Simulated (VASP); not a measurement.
# TiRe (P4/mmm) in VASP: a series of runs, part 2 of 2

VASP 6.6.1.

## (4) Single point, r2SCAN (strain -0.040 along x and y, -0.080 along z)

The input, POSCAR:

```
TiRe
1.0
    2.9932800000      0.0000000000      0.0000000000
    0.0000000000      2.9932800000      0.0000000000
    0.0000000000      0.0000000000      2.8685600000
Ti Re
1 1
Direct
    0.5000000000      0.5000000000      0.5000000000
    0.0000000000      0.0000000000      0.0000000000
```

The input, INCAR.step1:

```
SYSTEM = TiRe
PREC     = Accurate       ! precision mode
ENCUT    = 520            ! plane-wave cutoff, eV
ISMEAR   = 0              ! smearing method
SIGMA    = 0.15           ! smearing width, eV
LREAL    = .FALSE.        ! projectors in reciprocal space
LASPH    = .TRUE.         ! aspherical terms in the spheres
NELM     = 80             ! most SCF steps
NBANDS   = 16             ! bands
GGA      = PE             ! functional
ALGO     = Normal         ! electronic algorithm
EDIFF    = 1E-4           ! SCF threshold, eV
LWAVE    = .TRUE.         ! write WAVECAR
LCHARG   = .FALSE.        ! write CHGCAR
```

The input, INCAR.step2:

```
SYSTEM = TiRe
PREC     = Accurate       ! precision mode
ENCUT    = 520            ! plane-wave cutoff, eV
EDIFF    = 1E-6           ! SCF threshold, eV
ISMEAR   = 0              ! smearing method
SIGMA    = 0.15           ! smearing width, eV
LREAL    = .FALSE.        ! projectors in reciprocal space
LASPH    = .TRUE.         ! aspherical terms in the spheres
NELM     = 80             ! most SCF steps
ALGO     = Normal         ! electronic algorithm
ISIF     = 2              ! what is computed and relaxed
LWAVE    = .FALSE.        ! write WAVECAR
LCHARG   = .FALSE.        ! write CHGCAR
METAGGA  = R2SCAN         ! meta-GGA
LMIXTAU  = .TRUE.       
NBANDS   = 16             ! bands
ISTART   = 1
```

The input, KPOINTS:

```
Automatic mesh
0
G
  16 16 16
  0 0 0
```

Potentials or basis: VASP PAW PBE potentials, release 64 (Ti_sv, Re).

Launch:

```sh
$ cat potpaw_PBE.64/Ti_sv/POTCAR potpaw_PBE.64/Re/POTCAR > POTCAR
$ cp INCAR.step1 INCAR
$ mpirun -np 1 vasp_std > vasp.out
$ cp INCAR.step2 INCAR
$ mpirun -np 1 vasp_std > vasp.out
```

OUTCAR:

```text
SYSTEM = TiRe
   PREC = Accurate
   ENCUT = 520
   EDIFF = 1E-6
   ISMEAR = 0
   LREAL = .FALSE.
   LASPH = .TRUE.
   NELM = 80
   ISIF = 2
   METAGGA = R2SCAN
   ISTART = 1

 ion  position               nearest neighbor table
   1  0.500  0.500  0.500-   2 2.56   2 2.56   2 2.56   2 2.56   2 2.56   2 2.56   2 2.56   2 2.56

   2  0.000  0.000  0.000-   1 2.56   1 2.56   1 2.56   1 2.56   1 2.56   1 2.56   1 2.56   1 2.56

  LATTYP: Found a simple tetragonal cell.
 ALAT       =     2.9932800000
 C/A-ratio  =     0.9583333333

  Lattice vectors:

 A1 = (   2.9932800000,   0.0000000000,   0.0000000000)
 A2 = (   0.0000000000,   2.9932800000,   0.0000000000)
 A3 = (   0.0000000000,   0.0000000000,   2.8685600000)

Analysis of symmetry for initial positions (statically):
=====================================================================
 Subroutine PRICEL returns:
 Original cell was already a primitive cell.

 Routine SETGRP: Setting up the symmetry group for a
 simple tetragonal supercell.

 Subroutine GETGRP returns: Found 16 space group operations
 (whereof 16 operations were pure point group operations)
 out of a pool of 16 trial point group operations.

The static configuration has the point symmetry D_4h.

Analysis of symmetry for dynamics (positions and initial velocities):
=====================================================================
 Subroutine PRICEL returns:
 Original cell was already a primitive cell.

 Routine SETGRP: Setting up the symmetry group for a
 simple tetragonal supercell.

 Subroutine GETGRP returns: Found 16 space group operations
 (whereof 16 operations were pure point group operations)
 out of a pool of 16 trial point group operations.

The dynamic configuration has the point symmetry D_4h.

 Subroutine INISYM returns: Found 16 space group operations
 (whereof 16 operations are pure point group operations),
 and found     1 'primitive' translations

[... 115 lines left out ...]
  volume/ion in A,a.u.               =      12.85        86.72
  Fermi-wavevector in a.u.,A,eV,Ry     =   1.480266  2.797298 29.812923  2.191188
  Thomas-Fermi vector in A             =   2.594322
   LORBIT       =      0    0 simple, 1 ext, 2 COOP (PROOUT), +10 PAW based schemes
   METAGGA = R2SCAN    functional components
   LHFCALC =     F    Hartree Fock is set to
   AEXX    =    0.0000 exact exchange contribution
   IVDW    =     0    specifies the selected vdW correction
   LEPSILON=     F    determine dielectric tensor
   LRPA    =     F    only Hartree local field effects (RPA)
 non-spin polarized calculation
 Gauss-broadening in eV      SIGMA  =   0.15
  energy-cutoff  :      520.00
  volume of cell :       25.70
 maximum number of plane-waves:       719
 NGX is ok and might be reduce to    24
   NGX = 11   NGY = 11   NGZ = 11

 number of electron      18.9999999 magnetization

 Free energy of the ion-electron system (eV)
  ---------------------------------------------------
  ext. energy  EPLUGINS =         0.00000000
  ---------------------------------------------------
  free energy    TOTEN  =       -65.67205898 eV

  energy without entropy =      -65.65893860  energy(sigma->0) =      -65.66549879

 E-fermi :  10.1524     XC(G=0): -14.9854

 val. band max:       10.1522147400   @ k =   0.2500   0.1250   0.5000
 cond. band min:      10.1551996016   @ k =   0.4375   0.2500   0.4375
 fundamental gap:      0.0029848615
 Fermi energy:        10.1523863354

 k-point     1 :       0.0000    0.0000    0.0000
  band No.  band energies     occupation
      1     -47.8967      2.00000
      2     -23.0352      2.00000
      3     -23.0352      2.00000
      4     -22.9526      2.00000
      5       1.4410      2.00000
      6       4.5180      2.00000
[... 433 lines left out ...]
      3     -23.0860      2.00000
      4     -22.9508      2.00000
      5       4.9184      2.00000
      6       6.8474      2.00000
[... 8 lines left out ...]
     15      14.7142      0.00000
     16      15.5606      0.00000

 [... further k-points ...]

------------------------ aborting loop because EDIFF is reached ----------------------------------------

  FORCE on cell =-STRESS in cart. coord.  units (eV):
  Direction    XX          YY          ZZ          XY          YZ          ZX
  --------------------------------------------------------------------------------------
  -------------------------------------------------------------------------------------
  Total        7.4971282      7.4971282      9.8185080      0.0000000      0.0000000     -0.0000000
  in kB      467.3549986    467.3549986    612.0648713      0.0000000      0.0000000     -0.0000000
  external PRESSURE =     515.5916228 kB  Pullay stress =       0.0000000 kB

 VOLUME and BASIS-vectors are now :
 -----------------------------------------------------------------------------
  energy-cutoff  :      520.00
  volume of cell :       25.70
      direct lattice vectors                 reciprocal lattice vectors
     2.993280000  0.000000000  0.000000000     0.334081676  0.000000000  0.000000000
     0.000000000  2.993280000  0.000000000     0.000000000  0.334081676  0.000000000
     0.000000000  0.000000000  2.868560000     0.000000000  0.000000000  0.348606967

 POSITION                                       TOTAL-FORCE (eV/Angst)
 -----------------------------------------------------------------------------------
      1.49664      1.49664      1.43428         0.000000      0.000000      0.000000
      0.00000      0.00000      0.00000         0.000000      0.000000      0.000000
 -----------------------------------------------------------------------------------
    total drift:                                0.000000     -0.000000     -0.000000

  FREE ENERGIE OF THE ION-ELECTRON SYSTEM (eV)
  ---------------------------------------------------
  free  energy   TOTEN  =       -65.6720589791 eV

  energy  without entropy=      -65.6589386019  energy(sigma->0) =      -65.66549879
```

OUTCAR.step1:

```text
SYSTEM = TiRe
   PREC = Accurate
   ENCUT = 520
   ISMEAR = 0
   LREAL = .FALSE.
   LASPH = .TRUE.
[... 680 lines left out ...]
      1.49664      1.49664      1.43428         0.000000      0.000000      0.000000
      0.00000      0.00000      0.00000         0.000000      0.000000      0.000000
 -----------------------------------------------------------------------------------
    total drift:                                0.000000     -0.000000     -0.000000

  FREE ENERGIE OF THE ION-ELECTRON SYSTEM (eV)
  ---------------------------------------------------
  free  energy   TOTEN  =       -20.3669550805 eV

  energy  without entropy=      -20.3535091122  energy(sigma->0) =      -20.36023210
```

OSZICAR.step1:

```text
N       E                     dE             d eps       ncg     rms          rms(c)
DAV:   1     0.127884875894E+03    0.12788E+03   -0.10060E+04 19480   0.154E+03
DAV:   2    -0.122343355582E+02   -0.14012E+03   -0.13511E+03 20416   0.536E+02
DAV:   3    -0.208913676415E+02   -0.86570E+01   -0.85458E+01 20648   0.885E+01
DAV:   4    -0.215864137247E+02   -0.69505E+00   -0.69187E+00 16680   0.168E+01
DAV:   5    -0.216669873717E+02   -0.80574E-01   -0.80553E-01 21520   0.580E+00    0.349E+01
DAV:   6    -0.207878120304E+02    0.87918E+00   -0.54094E+00 21672   0.285E+01    0.199E+01
DAV:   7    -0.206814353319E+02    0.10638E+00   -0.41599E+00 23792   0.338E+01    0.594E+00
DAV:   8    -0.204466323965E+02    0.23480E+00   -0.17280E+00 22400   0.149E+01    0.167E+00
DAV:   9    -0.203664732672E+02    0.80159E-01   -0.13393E+00 17544   0.297E+00    0.679E-01
DAV:  10    -0.203669367469E+02   -0.46348E-03   -0.55297E-03 21920   0.761E-01    0.139E-01
DAV:  11    -0.203670731575E+02   -0.13641E-03   -0.33638E-04 14248   0.170E-01    0.112E-01
DAV:  12    -0.203669555638E+02    0.11759E-03   -0.74097E-05  7840   0.938E-02    0.174E-02
DAV:  13    -0.203669550805E+02    0.48330E-06   -0.10841E-05  6840   0.115E-01
   1 F= -.20366955E+02 E0= -.20360232E+02  d E =-.134460E-01
```

Wall time 16 min (1 thread of Oxide Virtual Turin-like, shared host); peak memory 0.27 GiB.

Results:

| Property | Result |
| --- | --- |
| Free energy | -65.6721 eV |
| Pressure | 51.6 GPa |
| Band gap on the k mesh | zero (an odd number of electrons rules out a gap without spin polarisation) |

Caveat: the cell differs from its parent crystal (strain -0.040 along x and y, -0.080 along z); the cell stands under pressure; the PAW data sets were made with another functional, which shifts forces and pressure a little; spin-orbit coupling is left out, which moves the levels of the heavy elements.

## (5) Overview

```csv
cell,gap on the mesh (eV),pressure (GPa)
"a = 2.869, b = 2.869, c = 2.993 Å, 2 atoms",none,71.5
"a = 2.869, b = 2.869, c = 3.118 Å, 2 atoms",none,53.2
"a = 2.993, b = 2.993, c = 2.869 Å, 2 atoms",none,51.6
```

Alike in all rows: task single point; level r2SCAN; potentials or basis VASP PAW PBE potentials, release 64 (Ti_sv, Re); no spin polarisation; k mesh 16 × 16 × 16; cutoff (eV) 520; smearing gaussian 0.15 eV.

Caveats: the cell stands under pressure; the PAW data sets were made with another functional, which shifts forces and pressure a little; spin-orbit coupling is left out, which moves the levels of the heavy elements.

Total energies depend on the potentials used, so only differences within one code and one set of settings carry meaning.
